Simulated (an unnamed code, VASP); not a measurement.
## InSe: VASP beside the unnamed code

One calculation is typed for both programs; each brings its own data sets. How far apart do they land? Of the first pair: The structure shown is the start of the unnamed-code relaxation below; VASP solves that cell, so the two are compared at the walk's first step.

Main program and level: unnamed code; plane waves, with VASP 6.6.1 beside it; PBE with D3(BJ).

### 1. Set-up

The cell holds 8 atoms: 4 Se and 4 In. Its edges and angles: a = 4.047 Å, b = 4.047 Å, c = 55.900 Å, α = 90.0°, β = 90.0°, γ = 120.0°. It derives from InSe. Vacuum lies along c.

### 2. The unnamed code: relaxation, PBE with D3(BJ)

The unnamed code runs on its default PAW (the set named soft_2) files.

The two programs are compared at the cell with which this relaxation starts, whose forces are those of its first step.

File input.yaml:

```yaml
crystal:
  lattice:
    - [4.0473293151, 0.0, 0.0]
    - [-2.0236646575, 3.5050900044, 0.0]
    - [0.0, 0.0, 55.9]
  atoms:
    - { symbol: Se, position: [0.33333333, 0.66666666, 0.3717922884] }
    - { symbol: In, position: [0.66666667, 0.33333334, 0.3942716157] }
    - { symbol: In, position: [0.66666667, 0.33333334, 0.4442557998] }
    - { symbol: Se, position: [0.33333333, 0.66666666, 0.4667351272] }
    - { symbol: Se, position: [0.66666667, 0.33333334, 0.5332546737] }
    - { symbol: In, position: [0.0, 0.0, 0.5557380696] }
    - { symbol: In, position: [0.0, 0.0, 0.6057243157] }
    - { symbol: Se, position: [0.66666667, 0.33333334, 0.6282077116] }
  periodic: [true, true, false]
kpoints:
  mp_grid: { grid: [6, 6, 1] }
hamiltonian:
  xc: pbe
  dispersion: d3bj
scf:
  occupations: { method: fermi_dirac, width: 0.02 }
relax:
  f_tol: 0.01
  max_steps: 100
  cell: {}
```

Started as:

```sh
$ dft run input.yaml --threads 3 --pin off --max-ram 92160MiB --backend cuda --events-out ev --progress --plain --runs-dir out --devices 1 --max-vram 13GiB
```

Numbers of over 12 decimals in the logs are rounded to 6 here.

Log:

```text
GPUs: using 1 of 1 available (devices: 1).
Engine: dft, x86_64-unknown-linux-gnu
Pseudopotentials: kind: paw
Pseudopotential: Se, paw, valence charge 16, recommended cutoff 420 eV (normal), Se.paw
Pseudopotential: In, paw, valence charge 13, recommended cutoff 420 eV (normal), In.paw
Functional definition: PBE
  parameter kappa = 0.804
  parameter beta = 0.066725
  exchange = pbe_x(kappa = kappa, mu = beta*pi^2/3)
  correlation = pbe_c(beta = beta)
device memory: the entry about to start is reckoned to put 5.7 GiB on a device that reports 53.3 GiB free (of which the cap on the GPU budget leaves the run 13.0 GiB)
GPU FFT provider: cuFFT
GPU libraries: cuBLAS 13.8.2, cuFFT 12.4.0, cuSOLVER 12.3.4
Crystal: 8 atoms, lattice volume = 793.012 Å³
Basis set: ecut = 420 eV, 15547 PW (Γ), exchange–correlation on 60×60×750 points (8 copies of the dense FFT grid, shifted against one another)
Bands: 70, of which v1, the nominal top of the filled ones, is band 58 counted from 1 (57 counted from 0)
Symmetry: 6 space group operations
Space group: P3m1 (ITA 156), of the structure as read, at distance tolerance 9.3e-5 Å
k-points: 7 of 36 (time reversal used)
Non-local potential: Se, projectors of the file, l = 0: 2, l = 1: 2, l = 2: 3, l = 3: 1
Non-local potential: In, projectors of the file, l = 0: 2, l = 1: 2, l = 2: 2, l = 3: 2
PAW form: soft (Blöchl's): semilocal exchange-correlation on the pseudo side does not see the compensation charge
PAW one-centre angular grid: Se, 590 points (default); XC on 64 Gauss nodes
PAW one-centre angular grid: In, 590 points (default); XC on 64 Gauss nodes
Initial density: superposition of atomic densities (neutral atoms: chi_scale 0, normalization atom), corrected by the library's trained network
Initial wavefunctions: pseudopotential atomic-orbital guess
GPU buffer pool allocated for 337500 grid points (all kernels)
GPU transforms: local potential and band sums: pruned to the plane-wave sphere, on 27×27×375
Functional: x = pbe(κ = 0.804, μ = 0.219515), c = pbe(β = 0.066725)
SCF iter   1: F=—  HF=-44273.806527 eV  |F-HF|=—  |Δ(HF+E_count)|=         —  Δρ=1.13e-3  dr2=4.27e-2  ethr=1.77e-3  ⟨swp⟩=11.1  Hψ=2474  notcnv=0  defer=5
preconditioner: auto → Resta (q_TF=auto, 1.980 Å⁻¹)  ε∞=1.7  [insulator: Δε(μ)=1.179 eV  Ē_g=13.857 eV  σ=0.020 eV  W_gap=1.00  n_scr=124 (ndim 8)  ℏωp=11.5 eV  f_vac=0.686  D(μ)=0.00/eV (n_scr^D=0)  ε∞_Penn≈1.7  vacuum switching on, ρ_ref=1.4e-2 e/Å³]
SCF iter   2: F=—  HF=-44273.813133 eV  |F-HF|=—  |Δ(HF+E_count)|=   6.61e-3  Δρ=9.91e-4  dr2=1.09e-1  ethr=3.68e-5  ⟨swp⟩=3.9  Hψ=1002  notcnv=0  defer=52
SCF iter   3: F=—  HF=-44273.802766 eV  |F-HF|=—  |Δ(HF+E_count)|=   1.04e-2  Δρ=3.74e-4  dr2=8.27e-3  ethr=3.68e-5  ⟨swp⟩=2.9  Hψ=547  notcnv=0  defer=52
SCF iter   4: F=—  HF=-44273.802448 eV  |F-HF|=—  |Δ(HF+E_count)|=   3.18e-4  Δρ=1.90e-4  dr2=4.78e-4  ethr=7.13e-6  ⟨swp⟩=2.9  Hψ=596  notcnv=0  defer=52
SCF iter   5: F=—  HF=-44273.802209 eV  |F-HF|=—  |Δ(HF+E_count)|=   2.39e-4  Δρ=8.31e-5  dr2=1.07e-4  ethr=4.12e-7  ⟨swp⟩=3.1  Hψ=781  notcnv=0  defer=52
SCF iter   6: F=—  HF=-44273.802249 eV  |F-HF|=—  |Δ(HF+E_count)|=   4.04e-5  Δρ=4.93e-5  dr2=2.44e-4  ethr=9.22e-8  ⟨swp⟩=2.7  Hψ=831  notcnv=0  defer=52
SCF iter   7: F=—  HF=-44273.802238 eV  |F-HF|=—  |Δ(HF+E_count)|=   1.05e-5  Δρ=1.71e-5  dr2=9.39e-6  ethr=9.22e-8  ⟨swp⟩=2.4  Hψ=536  notcnv=0  defer=52
SCF iter   8: F=—  HF=-44273.802673 eV  |F-HF|=—  |Δ(HF+E_count)|=   4.35e-4  Δρ=9.14e-6  dr2=7.61e-7  ethr=8.10e-9  ⟨swp⟩=2.6  Hψ=716  notcnv=0  defer=52
SCF iter   9: F=—  HF=-44273.802674 eV  |F-HF|=—  |Δ(HF+E_count)|=   8.99e-7  Δρ=3.58e-6  dr2=1.68e-7  ethr=6.56e-10  ⟨swp⟩=3.1  Hψ=808  notcnv=0  defer=52
SCF iter  10: F=-44273.802674 eV  HF=-44273.802674 eV  |F-HF|=1.07e-8  |Δ(HF+E_count)|=   2.64e-9  Δρ=1.44e-6  dr2=3.17e-8  ethr=8.62e-11  ⟨swp⟩=5.7  Hψ=1829  notcnv=0
SCF 1 converged in 10 iterations: F = -44273.802674 eV  dr2 = 3.17e-8
  greatest PAW one-centre occupation: 1.000 electrons in one spin orbital (limit 2), on the Se atom at site 4 (counted from 0), in its partial waves of l = 2
relax step   1: F+E_penalty+E_count = -44273.80267419 eV  Δ(F+E_penalty+E_count) = +0.000e0 eV  max|allowed force component| = 2.459e-1 eV/Å  Δτ_max = 0.0000 Å  P = +0.152 N/m  Ω = 793.012 Å³  fix = [c, alpha, beta]  reactions: c +0.000 N/m  (10 SCF iters, dr2 threshold 1.00e-7 eV, accepted)
device memory: the entry about to start is reckoned to put 5.5 GiB (of the 5.7 GiB reckoned in all, the device holds 0.1 GiB already) on a device that reports 52.5 GiB free (of which the cap on the GPU budget leaves the run 12.9 GiB)
GPU FFT provider: cuFFT
GPU libraries: cuBLAS 13.8.2, cuFFT 12.4.0, cuSOLVER 12.3.4
Crystal: 8 atoms, lattice volume = 782.603 Å³
Basis set: ecut = 420 eV, 15391 PW (Γ), exchange–correlation on 60×60×750 points (8 copies of the dense FFT grid, shifted against one another)
Initial density: handed on by an earlier stage of this run
[...]
GPU libraries: cuBLAS 13.8.2, cuFFT 12.4.0, cuSOLVER 12.3.4
Basis set: ecut = 420 eV, 15487 PW (Γ), exchange–correlation on 54×54×750 points (8 copies of the dense FFT grid, shifted against one another)
Initial wavefunctions: pseudopotential atomic-orbital guess (no wavefunctions were taken with the density)
GPU buffer pool allocated for 273375 grid points (all kernels)
GPU transforms: local potential and band sums: pruned to the plane-wave sphere, on 27×27×375
iter 1 solved again at ethr=1.53e-7 eV; its pass at ethr=3.10e-3 eV (dr2=1.77e-4 eV) is discarded
SCF iter   1: F=—  HF=-44273.876166 eV  |F-HF|=—  |Δ(HF+E_count)|=         —  Δρ=5.95e-6  dr2=5.43e-8  ethr=1.53e-7  ⟨swp⟩=6.4  Hψ=4518  notcnv=0
eigensolver tolerance schedule: the retry pair's looser diagonalisation over-reported the residual by 3265.51 of it (diagonalisation noise at 0.19 of the residual, at the tolerance the schedule requests for it); recorded, not acted on — ethr = c·dr2/N_el stays at c = 1.0e-1
SCF iter   2: F=—  HF=-44273.876647 eV  |F-HF|=—  |Δ(HF+E_count)|=   4.81e-4  Δρ=2.88e-6  dr2=2.44e-8  ethr=4.68e-11  ⟨swp⟩=4.6  Hψ=1492  notcnv=0
SCF iter   3: F=—  HF=-44273.876647 eV  |F-HF|=—  |Δ(HF+E_count)|=   1.90e-8  Δρ=1.33e-6  dr2=9.02e-8  ethr=2.10e-11  ⟨swp⟩=2.0  Hψ=748  notcnv=0  recentre
SCF iter   4: F=—  HF=-44273.876647 eV  |F-HF|=—  |Δ(HF+E_count)|=   5.83e-9  Δρ=7.17e-7  dr2=1.87e-8  ethr=2.10e-11  ⟨swp⟩=2.9  Hψ=629  notcnv=0
SCF iter   5: F=—  HF=-44273.876647 eV  |F-HF|=—  |Δ(HF+E_count)|=  9.60e-10  Δρ=3.57e-7  dr2=9.42e-10  ethr=1.61e-11  ⟨swp⟩=2.1  Hψ=589  notcnv=0
SCF iter   6: F=—  HF=-44273.876647 eV  |F-HF|=—  |Δ(HF+E_count)|=  4.58e-10  Δρ=1.07e-7  dr2=7.19e-10  ethr=1.00e-12  ⟨swp⟩=2.7  Hψ=815  notcnv=0
SCF iter   7: F=—  HF=-44273.876647 eV  |F-HF|=—  |Δ(HF+E_count)|=  3.57e-10  Δρ=4.46e-8  dr2=1.82e-11  ethr=1.00e-12  ⟨swp⟩=1.6  Hψ=502  notcnv=0
SCF iter   8: F=-44273.876647 eV  HF=-44273.876647 eV  |F-HF|=5.82e-11  |Δ(HF+E_count)|=  5.82e-11  Δρ=2.06e-8  dr2=8.08e-12  ethr=1.00e-12  ⟨swp⟩=11.1  Hψ=2777  notcnv=0
SCF 8 converged in 8 iterations: F = -44273.876647 eV  dr2 = 8.08e-12
relax step   8: F+E_penalty+E_count = -44273.87664710 eV  Δ(F+E_penalty+E_count) = +3.294e-4 eV  max|allowed force component| = 2.320e-3 eV/Å  Δτ_max = 0.0000 Å  P = +0.003 N/m  Ω = 787.510 Å³  fix = [c, alpha, beta]  reactions: c +0.000 N/m  stress off target by 2.77e-3 N/m on what of the cell is left free  SCF on the basis re-selected at this cell (its energy is not comparable with the rows above)  (8 SCF iters)
basis re-selected at this cell: Δ(F+E_penalty+E_count) = +3.294e-4 eV, ΔP = -0.000 N/m vs the last step (what re-selecting the basis moved, of the pressure what is left beyond the Pulay correction that the steps carried, after the strain that the cell walked since its last selection, with what the two solves' SCF thresholds leave and, on support functions, any second-order correction that the steps lacked; it is no measure of the basis error at this ecutwfc). The dense FFT grid was sized anew with the basis: this SCF ran on 27×27×375 points, the steps before it on 30×30×375, so part of this shift can come from that change (see relax.cell in the input reference). [rest of the remark cut]
SCF converged after 8 iterations
Free energy (F): -44273.876647 eV
Harris-Foulkes:  -44273.876647 eV  (|F-HF|=5.82e-11)
Internal energy: -44273.876647 eV  (E = F + TS)
E sigma→0 (E₀):  -44273.876647 eV
Fermi energy:    -5.117679 eV
--- Per-component energies (eV) ---
  E_band       = -3271.832108
  E_kinetic    = 1444.192974
  E_local      = -752139.387873  (includes V_loc(G=0)·N_el)
  E_nonlocal   = -914.110592
  E_hartree    = 374732.122730
  E_xc         = -1276.810352
  E_vxc        = -788.111490  (∫ρ·V_xc dr)
  E_paw        = -24265.530738  (= ΣΔE_a)
  E_vpaw       = -338.658152  (= ΣTr[D̂ρ^β])
  E_aug_tail   = -0.002304  (compensation charges beyond the density's cutoff)
  E_ewald      = 358147.724911
  E_disp       = -2.075404  (pairwise vdW)
  E_smearing   = -0.000000  (= −TS)
  E_closure    = 0.000000  (closes the sum)
  Σ components = -44273.876647   (vs F -44273.876647, Δ=0.00e0)
--- Forces (eV/Å), atoms counted from 1 ---
  atom   1  Se     0.00000000    -0.00000000     0.00004984
  atom   2  In     0.00000000     0.00000000     0.00216939
  atom   3  In     0.00000000     0.00000000    -0.00202184
  atom   4  Se     0.00000000    -0.00000000    -0.00118587
  atom   5  Se     0.00000000    -0.00000000     0.00135849
  atom   6  In     0.00000000     0.00000000     0.00196058
  atom   7  In     0.00000000     0.00000000    -0.00231982
  atom   8  Se    -0.00000000    -0.00000000    -0.00001081
  max |Σ_I F_I| component: 4.74e-8 eV/Å
--- 2D stress c σ (N/m, compression-positive) ---
        0.002771      -0.000000      -0.000000
       -0.000000       0.002771       0.000000
       -0.000000       0.000000       0.000000
  P = ½ c Tr σ = 0.0028 N/m
--- Band table (eV; the first three rows and the last of 7) ---
  k-point 0: bands = [... 54 lower, -6.4079, -6.3560, -6.3560, -5.6916, -4.5949, -3.8822, -3.1678, -3.0948, ... 8 higher]
  k-point 1: bands = [... 54 lower, -6.6898, -6.6010, -6.1434, -5.6779, -3.5630, -3.3198, -2.5210, -2.4395, ... 8 higher]
  k-point 2: bands = [... 54 lower, -7.1650, -7.0431, -6.4198, -6.2626, -3.6529, -3.5204, -3.3305, -3.1618, ... 8 higher]
  k-point 6: bands = [... 54 lower, -7.3823, -7.2604, -7.0697, -6.9050, -3.4911, -3.4042, -2.9003, -2.8606, ... 8 higher]
  ° read free of the cell's end (the report's vacuum.weakly_bound_levels)
--- Relaxed structure (7 steps of the walk, 7 accepted, 1 SCFs on fresh bases) ---
  F+E_penalty+E_count = -44273.87664710 eV   max|allowed force component| = 2.320e-3 eV/Å   (the final SCF, on the basis selected at the relaxed cell)
  cell:  # Å, volume = 787.5102 Å³
    - [4.033266, -2.8767159483504613e-11, 0]
    - [-2.016633, 3.492911, 0]
    - [0, 0, 55.9]
  atoms:
    - { symbol: Se, position: [0.333333, 0.666667, 0.377502] }
    - { symbol: In, position: [0.666667, 0.333333, 0.400594] }
    - { symbol: In, position: [0.666667, 0.333333, 0.450590] }
    - { symbol: Se, position: [0.333333, 0.666667, 0.473613] }
    - { symbol: Se, position: [0.666667, 0.333333, 0.526405] }
    - { symbol: In, position: [1.0166708059331618e-17, -9.251858607554758e-18, 0.549398] }
    - { symbol: In, position: [1.0183467096212638e-17, -9.251858607554655e-18, 0.599392] }
    - { symbol: Se, position: [0.666667, 0.333333, 0.622486] }
```

Wall time 28 s (1 × NVIDIA H100 80GB HBM3 (shared by up to 6 runs) with 3 threads of AMD EPYC 7R13 (Zen 3), shared host); peak memory 1.2 GiB.

Reading the cycles: dr2 is the Hartree energy of the density residual (eV), the measure of convergence; HF is the Harris–Foulkes estimate of the energy, which meets the free energy F at convergence.

(Part 1 of 3 ends here.)

[Lines on the potential files, build, host, timing and source positions are cut from VASP's logs without a mark.]

[Logs are printed without paths, hosts, clocks, repeated set-up lines and the standing remarks that a program may print on its own settings, such as how far it seeks lower states.]

[Hosts, paths, dates, database ids (printed as entryN), source tags and the programs' standing remarks are cut or masked in the printed files.]

[VASP runs that did not converge can be left out without a line of their own.]
